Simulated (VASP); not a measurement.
# ZrPRu (P-62m) in VASP: further runs, part 2 of 2

VASP 6.6.1. Earlier steps stand in the parts before.

## (3) Relaxation of shape and atoms at fixed volume, PBEsol (14.02 Å³/atom)

This run uses another cell than the first one, of 14.02 Å³/atom.

INCAR

```
PREC = Accurate
ENCUT = 600
EDIFF = 1E-6
ISMEAR = 0
SIGMA = 0.1
LREAL = False
LASPH = True
NELM = 80
ALGO = Normal
ISIF = 4
LWAVE = False
LCHARG = False
GGA = PS
IBRION = 2
NSW = 50
EDIFFG = -0.01
```

KPOINTS

```
regular mesh
0
Gamma
  6 6 10
```

POSCAR

```
ZrPRu
1.0
    6.2785515338      0.0000000000      0.0000000000
   -3.1392757669      5.4373851272      0.0000000000
    0.0000000000      0.0000000000      3.6959750881
Zr P Ru
3 3 3
Direct
    0.4162266842      0.4162266842      0.0000000000
    0.5837733158      0.0000000000      0.0000000000
    0.0000000000      0.5837733158      0.0000000000
    0.6666666667      0.3333333333      0.5000000000
    0.3333333333      0.6666666667      0.5000000000
    0.0000000000      0.0000000000      0.0000000000
    0.7554548851      0.7554548851      0.5000000000
    0.2445451149      0.0000000000      0.5000000000
    0.0000000000      0.2445451149      0.5000000000
```

Potentials or basis: VASP PAW PBE potentials, release 64 (Zr_sv, P, Ru_pv).

The run is started by

```bash
$ cat potpaw_PBE.64/Zr_sv/POTCAR potpaw_PBE.64/P/POTCAR potpaw_PBE.64/Ru_pv/POTCAR > POTCAR
$ mpirun -np 1 vasp_std > vasp.out
```

OUTCAR:

```text
PREC = Accurate
   ENCUT = 600
   EDIFF = 1E-6
   ISMEAR = 0
   LREAL = False
   LASPH = True
   NELM = 80
   ISIF = 4
   GGA = PS
   IBRION = 2
   NSW = 50
   EDIFFG = -0.01

 ion  position               nearest neighbor table
   1  0.416  0.416  0.000-   6 2.61   5 2.64   5 2.64   4 2.64   4 2.64   7 2.82   7 2.82   8 2.93
                             8 2.93   9 2.93   9 2.93   2 3.27   2 3.27   3 3.27   3 3.27
   2  0.584  0.000  0.000-   6 2.61   4 2.64   4 2.64   5 2.64   5 2.64   8 2.82   8 2.82   9 2.93
                             7 2.93   7 2.93   9 2.93   3 3.27   1 3.27   1 3.27   3 3.27
   3  0.000  0.584  0.000-   6 2.61   5 2.64   5 2.64   4 2.64   4 2.64   9 2.82   9 2.82   8 2.93
                             8 2.93   7 2.93   7 2.93   2 3.27   2 3.27   1 3.27   1 3.27
   4  0.667  0.333  0.500-   9 2.42   8 2.42   7 2.42   2 2.64   2 2.64   3 2.64   3 2.64   1 2.64
                             1 2.64
   5  0.333  0.667  0.500-   8 2.42   9 2.42   7 2.42   3 2.64   3 2.64   2 2.64   2 2.64   1 2.64
                             1 2.64
   6  0.000  0.000  0.000-   7 2.40   9 2.40   7 2.40   9 2.40   8 2.40   8 2.40   1 2.61   3 2.61
                             2 2.61
   7  0.755  0.755  0.500-   6 2.40   6 2.40   4 2.42   5 2.42   9 2.66   8 2.66   1 2.82   1 2.82
                             2 2.93   2 2.93   3 2.93   3 2.93
   8  0.245  0.000  0.500-   6 2.40   6 2.40   5 2.42   4 2.42   9 2.66   7 2.66   2 2.82   2 2.82
[... 209 lines left out ...]
  --------------------------------------------------------------------------------------
  -------------------------------------------------------------------------------------
  Total       13.0832399     13.0832399     12.8529171      0.0000000     -0.0000000     -0.0000000
  in kB      166.1297049    166.1297049    163.2050888      0.0000000     -0.0000000     -0.0000000
  external PRESSURE =     165.1548329 kB  Pullay stress =       0.0000000 kB
[... 73 lines left out ...]
--------------------------------------- Ionic step        3  -------------------------------------------

 number of electron      92.9999994 magnetization

 Free energy of the ion-electron system (eV)
  ---------------------------------------------------
  ext. energy  EPLUGINS =         0.00000000
  ---------------------------------------------------
  free energy    TOTEN  =       -85.41364901 eV

  energy without entropy =      -85.37639100  energy(sigma->0) =      -85.39502000

 E-fermi :  12.9839     XC(G=0): -13.1421

 val. band max:       12.9729941349   @ k =   0.5000  -0.0000   0.3000
 cond. band min:      12.9870998043   @ k =   0.3333   0.1667   0.3000
 fundamental gap:      0.0141056694
 Fermi energy:        12.9839172969

 k-point     1 :       0.0000    0.0000    0.0000
  band No.  band energies     occupation
      1     -35.6171      2.00000
      2     -35.5564      2.00000
      3     -35.5564      2.00000
      4     -30.1575      2.00000
      5     -29.8737      2.00000
      6     -29.8737      2.00000
[... 1381 lines left out ...]
     54      15.3891      0.00000
     55      16.1391      0.00000

 [... further k-points ...]
[... 5 lines left out ...]
  --------------------------------------------------------------------------------------
  -------------------------------------------------------------------------------------
  Total       12.9830496     12.9830496     12.9772478      0.0000000     -0.0000000     -0.0000000
  in kB      164.8574977    164.8574977    164.7838278      0.0000000     -0.0000000     -0.0000000
  external PRESSURE =     164.8329411 kB  Pullay stress =       0.0000000 kB
[... 24 lines left out ...]
  FREE ENERGIE OF THE ION-ELECTRON SYSTEM (eV)
  ---------------------------------------------------
  free  energy   TOTEN  =       -85.4136490075 eV

  energy  without entropy=      -85.3763910010  energy(sigma->0) =      -85.39502000

 reached required accuracy - stopping structural energy minimisation
```

It took 6.1 min on 1 thread of Intel Xeon 6975P-C (Granite Rapids), shared host; peak memory 0.46 GiB.

Results:

```
Free energy                  : -85.4136 eV
Energy gained by relaxing    : 0.0 meV/atom
Ionic steps                  : 3
Pressure after relaxing      : 16.5 GPa
Largest force after relaxing : 0.006 eV/Å
Band gap on the k mesh       : zero (an odd number of electrons rules out a gap without spin polarisation)
```

Forces on the atoms (eV/Å):
```
Zr   0.003  0.005  0.000
Zr  -0.006  0.000  0.000
Zr   0.003 -0.005  0.000
P    0.000  0.000  0.000
P    0.000  0.000  0.000
P    0.000  0.000  0.000
Ru   0.001  0.002  0.000
Ru  -0.002  0.000  0.000
Ru   0.001 -0.002  0.000
```

The path:
```csv
step,energy change (eV),largest force (eV/Å),pressure (GPa),volume (Å³)
1,0.0000,0.0850,16.52,126.18
2,-0.0003,0.0550,16.45,126.18
3,-0.0004,0.0059,16.48,126.18
```

Final structure:
```xyz
9
Lattice="6.2801 0.0000 0.0000 -3.1401 5.4388 0.0000 0.0000 0.0000 3.6941" Properties=species:S:1:pos:R:3 pbc="T T T"
Zr    1.3074    2.2645    3.6941
Zr    3.6653    0.0000    0.0000
Zr   -1.8327    3.1742    0.0000
P     3.1401    1.8129    1.8471
P     0.0000    3.6258    1.8471
P     0.0000    0.0000    0.0000
Ru    2.3709    4.1066    1.8471
Ru   -1.6018    5.4388    1.8471
Ru    5.5110    1.3322    1.8471
```

Caveat: the PAW data sets were made with another functional, which shifts forces and pressure a little.
